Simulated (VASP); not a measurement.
# TaRu (P4/mmm) in VASP: further runs

TaRu is run at these levels: r2SCAN; tasks: single point.

All numbers are computed with VASP 6.6.1; they aren't measurements. Logs are shortened: lines on timing, memory, paths and dates and some standing lists are left out, and cuts for length are marked.

### Step 1. The cell of the first run

It takes space group P4/mmm (No. 123, tetragonal). The conventional cell has a = 3.041 Å, b = 3.041 Å, c = 3.402 Å, α = 90.00°, β = 90.00°, γ = 90.00°. Ta (site symmetry 4/mmm) has 8 Ru at 2.74 Å and 6 Ta at 3.04 to 3.40 Å within 3.6 Å. Ru (site symmetry 4/mmm) has 8 Ta at 2.74 Å and 6 Ru at 3.04 to 3.40 Å within 3.6 Å.

### Step 2. Single point, r2SCAN

Contents of POSCAR:

```
TaRu
1.0
    3.0407398367      0.0000000000      0.0000000000
    0.0000000000      3.0407398367      0.0000000000
    0.0000000000      0.0000000000      3.4017582013
Ta Ru
1 1
Direct
    0.5000000000      0.5000000000      0.5000000000
    0.0000000000      0.0000000000      0.0000000000
```

Contents of INCAR.step1:

```
SYSTEM = TaRu
PREC = Accurate
ENCUT = 660
ISMEAR = -1
SIGMA = 0.1
LREAL = .FALSE.
LASPH = .TRUE.
NELM = 120
NBANDS = 22
GGA = PE
ALGO = Normal
EDIFF = 1E-5
LWAVE = .TRUE.
LCHARG = .FALSE.
GGA_COMPAT = .FALSE.
```

Contents of INCAR.step2:

```
SYSTEM = TaRu
PREC = Accurate
ENCUT = 660
EDIFF = 1E-6
ISMEAR = -1
SIGMA = 0.1
LREAL = .FALSE.
LASPH = .TRUE.
NELM = 120
ALGO = Normal
ISIF = 2
LWAVE = .FALSE.
LCHARG = .FALSE.
METAGGA = R2SCAN
LMIXTAU = .TRUE.
NBANDS = 22
ISTART = 1
GGA_COMPAT = .FALSE.
```

Contents of KPOINTS:

```
regular mesh
0
G
  10 10 10
  0 0 0
```

Potentials or basis: VASP PAW PBE potentials, release 64 (Ta_sv_GW, Ru_sv).

Started as:

```
$ cat potpaw_PBE.64/Ta_sv_GW/POTCAR potpaw_PBE.64/Ru_sv/POTCAR > POTCAR
$ cp INCAR.step1 INCAR
$ mpirun -np 1 vasp_std > vasp.out
$ cp INCAR.step2 INCAR
$ mpirun -np 1 vasp_std > vasp.out
```

OUTCAR:

```text
SYSTEM = TaRu
   PREC = Accurate
   ENCUT = 660
   EDIFF = 1E-6
   ISMEAR = -1
   LREAL = .FALSE.
   LASPH = .TRUE.
   NELM = 120
   ISIF = 2
   METAGGA = R2SCAN
   ISTART = 1

 ion  position               nearest neighbor table
   1  0.500  0.500  0.500-   2 2.74   2 2.74   2 2.74   2 2.74   2 2.74   2 2.74   2 2.74   2 2.74

   2  0.000  0.000  0.000-   1 2.74   1 2.74   1 2.74   1 2.74   1 2.74   1 2.74   1 2.74   1 2.74

  LATTYP: Found a simple tetragonal cell.
 ALAT       =     3.0407398367
 C/A-ratio  =     1.1187271467

  Lattice vectors:

 A1 = (   3.0407398367,   0.0000000000,   0.0000000000)
 A2 = (   0.0000000000,   3.0407398367,   0.0000000000)
 A3 = (   0.0000000000,   0.0000000000,   3.4017582013)

Analysis of symmetry for initial positions (statically):
=====================================================================
 Subroutine PRICEL returns:
 Original cell was already a primitive cell.

 Routine SETGRP: Setting up the symmetry group for a
 simple tetragonal supercell.

 Subroutine GETGRP returns: Found 16 space group operations
 (whereof 16 operations were pure point group operations)
 out of a pool of 16 trial point group operations.

The static configuration has the point symmetry D_4h.

Analysis of symmetry for dynamics (positions and initial velocities):
=====================================================================
 Subroutine PRICEL returns:
 Original cell was already a primitive cell.

 Routine SETGRP: Setting up the symmetry group for a
 simple tetragonal supercell.

 Subroutine GETGRP returns: Found 16 space group operations
 (whereof 16 operations were pure point group operations)
 out of a pool of 16 trial point group operations.

The dynamic configuration has the point symmetry D_4h.

 Subroutine INISYM returns: Found 16 space group operations
 (whereof 16 operations are pure point group operations),
 and found     1 'primitive' translations

----------------------------------------------------------------------------------------

                                     Primitive cell

  volume of cell :      31.4530

  direct lattice vectors                    reciprocal lattice vectors
     3.040739837  0.000000000  0.000000000     0.328867333  0.000000000  0.000000000
     0.000000000  3.040739837  0.000000000     0.000000000  0.328867333  0.000000000
     0.000000000  0.000000000  3.401758201     0.000000000  0.000000000  0.293965632

  length of vectors
     3.040739837  3.040739837  3.401758201     0.328867333  0.328867333  0.293965632

  position of ions in fractional coordinates (direct lattice)
     0.500000000  0.500000000  0.500000000
     0.000000000  0.000000000  0.000000000

  ion indices of the primitive-cell ions
   primitive index   ion index
                 1           1
                 2           2

----------------------------------------------------------------------------------------

 KPOINTS: regular mesh

Automatic generation of k-mesh.
 Grid dimensions read from file:
 generate k-points for:   10   10   10

 Generating k-lattice:

  Cartesian coordinates                     Fractional coordinates (reciprocal lattice)
     0.032886733  0.000000000  0.000000000     0.100000000  0.000000000  0.000000000
     0.000000000  0.032886733  0.000000000     0.000000000  0.100000000  0.000000000
     0.000000000  0.000000000  0.029396563     0.000000000  0.000000000  0.100000000

  Length of vectors
     0.032886733  0.032886733  0.029396563

  Shift w.r.t. Gamma in fractional coordinates (k-lattice)
     0.000000000  0.000000000  0.000000000

 Subroutine IBZKPT returns following result:
 ===========================================

 Found    126 irreducible k-points:

 Following reciprocal coordinates:
            Coordinates               Weight
  0.000000  0.000000  0.000000      1.000000
  0.100000  0.000000  0.000000      4.000000
  0.200000  0.000000  0.000000      4.000000
  0.300000  0.000000  0.000000      4.000000
  0.400000  0.000000  0.000000      4.000000
  0.500000  0.000000  0.000000      2.000000
[... 16 lines left out ...]
  0.100000  0.000000  0.100000      8.000000
  0.200000  0.000000  0.100000      8.000000
 [... further k-points ...]
   k-points           NKPTS =    126   k-points in BZ     NKDIM =    126   number of bands    NBANDS=     22
   number of dos      NEDOS =    301   number of ions     NIONS =      2
   total plane-waves  NPLWV =  23520
   dimension x,y,z NGX =    28 NGY =   28 NGZ =   30
   dimension x,y,z NGXF=    56 NGYF=   56 NGZF=   60
   ions per type =               1   1
   NGX,Y,Z   is equivalent  to a cutoff of  15.31, 15.31, 14.66 a.u.
   NGXF,Y,Z  is equivalent  to a cutoff of  30.62, 30.62, 29.32 a.u.
 SYSTEM =  TaRu
   PREC   = accura    normal or accurate (medium, high low for compatibility)
   ISTART =      1    job   : 0-new  1-cont  2-samecut
   ICHARG =      0    charge: 1-file 2-atom 10-const
   ISPIN  =      1    spin polarized calculation?
   LNONCOLLINEAR =      F non collinear calculations
   LSORBIT =      F    spin-orbit coupling
   LASPH  =      T    aspherical Exc in radial PAW
   ENCUT  =  660.0 eV  48.51 Ry    6.96 a.u.   6.37  6.37  7.13*2*pi/ulx,y,z
   NELM   =    120;   NELMIN=  2; NELMDL=  0     # of ELM steps
   EDIFF  = 0.1E-05   stopping-criterion for ELM
   LREAL  =      F    real-space projection
   EDIFFG = 0.1E-04   stopping-criterion for IOM
   NSW    =      0    number of steps for IOM
   IBRION =     -1    ionic relax: 0-MD 1-quasi-New 2-CG
   NFREE  =      0    steps in history (QN), initial steepest desc. (CG)
   ISIF   =      2    stress and relaxation
   ISYM   =      2    0-nonsym 1-usesym 2-fastsym
   POTIM  = 0.5000    time-step for ionic-motion
   TEBEG  =    0.0;   TEEND  =   0.0 temperature during run
   PSTRESS=    0.0 pullay stress
   NELECT =      29.0000    total number of electrons
   NUPDOWN=      -1.0000    fix difference up-down
   EMIN   =  10.00;   EMAX   =-10.00  energy-range for DOS
   EFERMI =   0.00;   METHOD = LEGACY
   ISMEAR =    -1;   SIGMA  =   0.10  broadening in eV -4-tet -1-fermi 0-gaus
   EFERMI_NEDOS =   21; number of points for ismear=-14 and -15
   IALGO  =     38    algorithm
   IMIX   =      4    mixing-type and parameters
     AMIX     =   0.40;   BMIX     =  1.00
     AMIX_MAG =   1.60;   BMIX_MAG =  1.00
  volume/ion in A,a.u.               =      15.73       106.13
  Fermi-wavevector in a.u.,A,eV,Ry     =   1.593383  3.011057 34.543414  2.538869
  Thomas-Fermi vector in A             =   2.691621
   LORBIT       =      0    0 simple, 1 ext, 2 COOP (PROOUT), +10 PAW based schemes
   METAGGA = R2SCAN    functional components
   LHFCALC =     F    Hartree Fock is set to
   AEXX    =    0.0000 exact exchange contribution
   IVDW    =     0    specifies the selected vdW correction
   LEPSILON=     F    determine dielectric tensor
   LRPA    =     F    only Hartree local field effects (RPA)
 non-spin polarized calculation
  energy-cutoff  :      660.00
  volume of cell :       31.45
 maximum number of plane-waves:      1234
 NGX is ok and might be reduce to    28
   NGX = 13   NGY = 13   NGZ = 15

 number of electron      28.9999997 magnetization

 Free energy of the ion-electron system (eV)
  ---------------------------------------------------
  ext. energy  EPLUGINS =         0.00000000
  ---------------------------------------------------
  free energy    TOTEN  =       -77.29653408 eV

  energy without entropy =      -77.23556362  energy(sigma->0) =      -77.26604885

 E-fermi :  13.2065     XC(G=0): -14.7798

 val. band max:       13.1946979342   @ k =   0.0000   0.0000   0.5000
 cond. band min:      13.2127408996   @ k =   0.5000   0.1000   0.2000
 fundamental gap:      0.0180429654
 Fermi energy:        13.2065306826

 k-point     1 :       0.0000    0.0000    0.0000
  band No.  band energies     occupation
      1     -61.9515      2.00000
      2     -57.3224      2.00000
      3     -31.1762      2.00000
      4     -31.1264      2.00000
      5     -31.1264      2.00000
      6     -22.9547      2.00000
[... 14 lines left out ...]
     21      23.0194      0.00000
     22      23.0194      0.00000

 k-point     2 :       0.1000    0.0000    0.0000
  band No.  band energies     occupation
      1     -61.9499      2.00000
      2     -57.3205      2.00000
      3     -31.1729      2.00000
      4     -31.1430      2.00000
      5     -31.1240      2.00000
      6     -22.9544      2.00000
[... 14 lines left out ...]
     21      22.2174      0.00000
     22      23.9350      0.00000

 k-point     3 :       0.2000    0.0000    0.0000
  band No.  band energies     occupation
      1     -61.9456      2.00000
      2     -57.3154      2.00000
      3     -31.1864      2.00000
      4     -31.1642      2.00000
      5     -31.1179      2.00000
      6     -22.9785      2.00000
[... 14 lines left out ...]
     21      23.5731      0.00000
     22      25.9470      0.00000

 k-point     4 :       0.3000    0.0000    0.0000
  band No.  band energies     occupation
      1     -61.9404      2.00000
      2     -57.3092      2.00000
      3     -31.2396      2.00000
      4     -31.1534      2.00000
      5     -31.1102      2.00000
      6     -23.1359      2.00000
[... 14 lines left out ...]
     21      26.0142      0.00000
     22      28.3688      0.00000

 k-point     5 :       0.4000    0.0000    0.0000
  band No.  band energies     occupation
      1     -61.9362      2.00000
      2     -57.3042      2.00000
      3     -31.2824      2.00000
      4     -31.1447      2.00000
      5     -31.1040      2.00000
      6     -23.2605      2.00000
[... 417 lines left out ...]
 k-point    22 :       0.0000    0.0000    0.1000
  band No.  band energies     occupation
      1     -61.9509      2.00000
      2     -57.3224      2.00000
      3     -31.1796      2.00000
      4     -31.1252      2.00000
      5     -31.1252      2.00000
      6     -22.9746      2.00000
[... 14 lines left out ...]
     21      23.7821      0.00000
     22      23.7821      0.00000

 k-point    23 :       0.1000    0.0000    0.1000
  band No.  band energies     occupation
      1     -61.9493      2.00000
      2     -57.3204      2.00000
      3     -31.1770      2.00000
      4     -31.1419      2.00000
      5     -31.1229      2.00000
      6     -22.9739      2.00000
[... 14 lines left out ...]
     21      22.9980      0.00000
     22      24.4811      0.00000

 k-point    24 :       0.2000    0.0000    0.1000
  band No.  band energies     occupation
      1     -61.9452      2.00000
      2     -57.3152      2.00000
      3     -31.1881      2.00000
      4     -31.1675      2.00000
      5     -31.1169      2.00000
      6     -22.9873      2.00000
[... 14 lines left out ...]
     21      23.0091      0.00000
     22      26.2020      0.00000

 [... further k-points ...]

------------------------ aborting loop because EDIFF is reached ----------------------------------------

  FORCE on cell =-STRESS in cart. coord.  units (eV):
  Direction    XX          YY          ZZ          XY          YZ          ZX
  --------------------------------------------------------------------------------------
  -------------------------------------------------------------------------------------
  Total       -0.0598202     -0.0598202     -0.0475112      0.0000000      0.0000000      0.0000000
  in kB       -3.0471690     -3.0471690     -2.4201616      0.0000000      0.0000000      0.0000000
  external PRESSURE =      -2.8381665 kB  Pullay stress =       0.0000000 kB

 VOLUME and BASIS-vectors are now :
 -----------------------------------------------------------------------------
  energy-cutoff  :      660.00
  volume of cell :       31.45
      direct lattice vectors                 reciprocal lattice vectors
     3.040739837  0.000000000  0.000000000     0.328867333  0.000000000  0.000000000
     0.000000000  3.040739837  0.000000000     0.000000000  0.328867333  0.000000000
     0.000000000  0.000000000  3.401758201     0.000000000  0.000000000  0.293965632

 POSITION                                       TOTAL-FORCE (eV/Angst)
 -----------------------------------------------------------------------------------
      1.52037      1.52037      1.70088         0.000000      0.000000      0.000000
      0.00000      0.00000      0.00000         0.000000      0.000000      0.000000
 -----------------------------------------------------------------------------------
    total drift:                               -0.000000      0.000000      0.000000

  FREE ENERGIE OF THE ION-ELECTRON SYSTEM (eV)
  ---------------------------------------------------
  free  energy   TOTEN  =       -77.2965340842 eV

  energy  without entropy=      -77.2355636187  energy(sigma->0) =      -77.26604885
```

Wall time 3.9 min (1 thread of Intel Xeon 6975P-C (Granite Rapids), shared host); peak memory 0.28 GiB.

What came out:

```yaml
Free_energy: -77.2965 eV
Pressure: -0.3 GPa
Band_gap_on_the_k_mesh: zero (an odd number of electrons rules out a gap without spin polarisation)
```

Caveat: the PAW data sets were made with another functional, which shifts forces and pressure a little; spin-orbit coupling is left out, which moves the levels of the heavy elements.

### Step 3. Single point, r2SCAN

Contents of POSCAR:

```
TaRu
1.0
    3.0409354266      0.0000000000      0.0000000000
    0.0000000000      3.0409354266      0.0000000000
    0.0000000000      0.0000000000      3.4019297767
Ta Ru
1 1
Direct
    0.5000000000      0.5000000000      0.5000000000
    0.0000000000      0.0000000000      0.0000000000
```

Contents of INCAR.step1:

```
SYSTEM = TaRu
PREC     = Accurate       ! precision mode
ENCUT    = 660            ! plane-wave cutoff, eV
ISMEAR   = -1             ! smearing method
SIGMA    = 0.1            ! smearing width, eV
LREAL    = .False.        ! projectors in reciprocal space
LASPH    = .True.         ! aspherical terms in the spheres
NELM     = 120            ! most SCF steps
NBANDS   = 22             ! bands
GGA      = PE             ! functional
ALGO     = Normal         ! electronic algorithm
EDIFF    = 1E-5           ! SCF threshold, eV
LWAVE    = .True.         ! write WAVECAR
LCHARG   = .False.        ! write CHGCAR
GGA_COMPAT= .False.
```

Contents of INCAR.step2:

```
SYSTEM = TaRu
PREC     = Accurate       ! precision mode
ENCUT    = 660            ! plane-wave cutoff, eV
EDIFF    = 1E-6           ! SCF threshold, eV
ISMEAR   = -1             ! smearing method
SIGMA    = 0.1            ! smearing width, eV
LREAL    = .False.        ! projectors in reciprocal space
LASPH    = .True.         ! aspherical terms in the spheres
NELM     = 120            ! most SCF steps
ALGO     = Normal         ! electronic algorithm
ISIF     = 2              ! what is computed and relaxed
LWAVE    = .False.        ! write WAVECAR
LCHARG   = .False.        ! write CHGCAR
METAGGA  = R2SCAN         ! meta-GGA
LMIXTAU  = .True.       
NBANDS   = 22             ! bands
ISTART   = 1            
GGA_COMPAT= .False.
```

Contents of KPOINTS:

```
regular mesh
0
Gamma
  10 10 10
  0 0 0
```

Potentials or basis: VASP PAW PBE potentials, release 64 (Ta_sv_GW, Ru_sv).

Started as:

```
$ cat potpaw_PBE.64/Ta_sv_GW/POTCAR potpaw_PBE.64/Ru_sv/POTCAR > POTCAR
$ cp INCAR.step1 INCAR
$ mpirun -np 1 vasp_std > vasp.out
$ cp INCAR.step2 INCAR
$ mpirun -np 1 vasp_std > vasp.out
```

Wall time 6.3 min (1 thread of Intel Xeon Platinum 8488C (Sapphire Rapids), shared host); peak memory 0.28 GiB.

Results (log left out):

| Item | Value |
| --- | --- |
| Free energy | -77.2965 eV |
| Pressure | -0.3 GPa |
| Band gap on the k mesh | zero (an odd number of electrons rules out a gap without spin polarisation) |

Levels at points of the mesh, in eV from the Fermi level:
```csv
k point,band 11,band 12,band 13,band 14,band 15,band 16,band 17,band 18
"(0.00, 0.00, 0.00)",-5.89,-2.52,-2.52,-1.59,0.49,1.99,4.56,4.62
"(0.50, 0.00, 0.00)",-3.73,-2.85,-2.19,-2.08,-1.34,-0.76,0.60,1.87
"(0.50, 0.50, 0.00)",-4.87,-4.87,0.42,1.30,1.30,1.33,3.21,4.81
"(0.00, 0.00, 0.50)",-4.05,-2.64,-1.97,-1.97,-0.95,-0.01,0.91,0.91
"(0.50, 0.00, 0.50)",-3.66,-3.59,-0.90,0.38,0.47,0.72,1.12,4.49
"(0.50, 0.50, 0.50)",-3.70,-3.39,-2.71,-2.71,-0.33,0.46,4.01,5.45
```

Caveat: the PAW data sets were made with another functional, which shifts forces and pressure a little; spin-orbit coupling is left out, which moves the levels of the heavy elements.
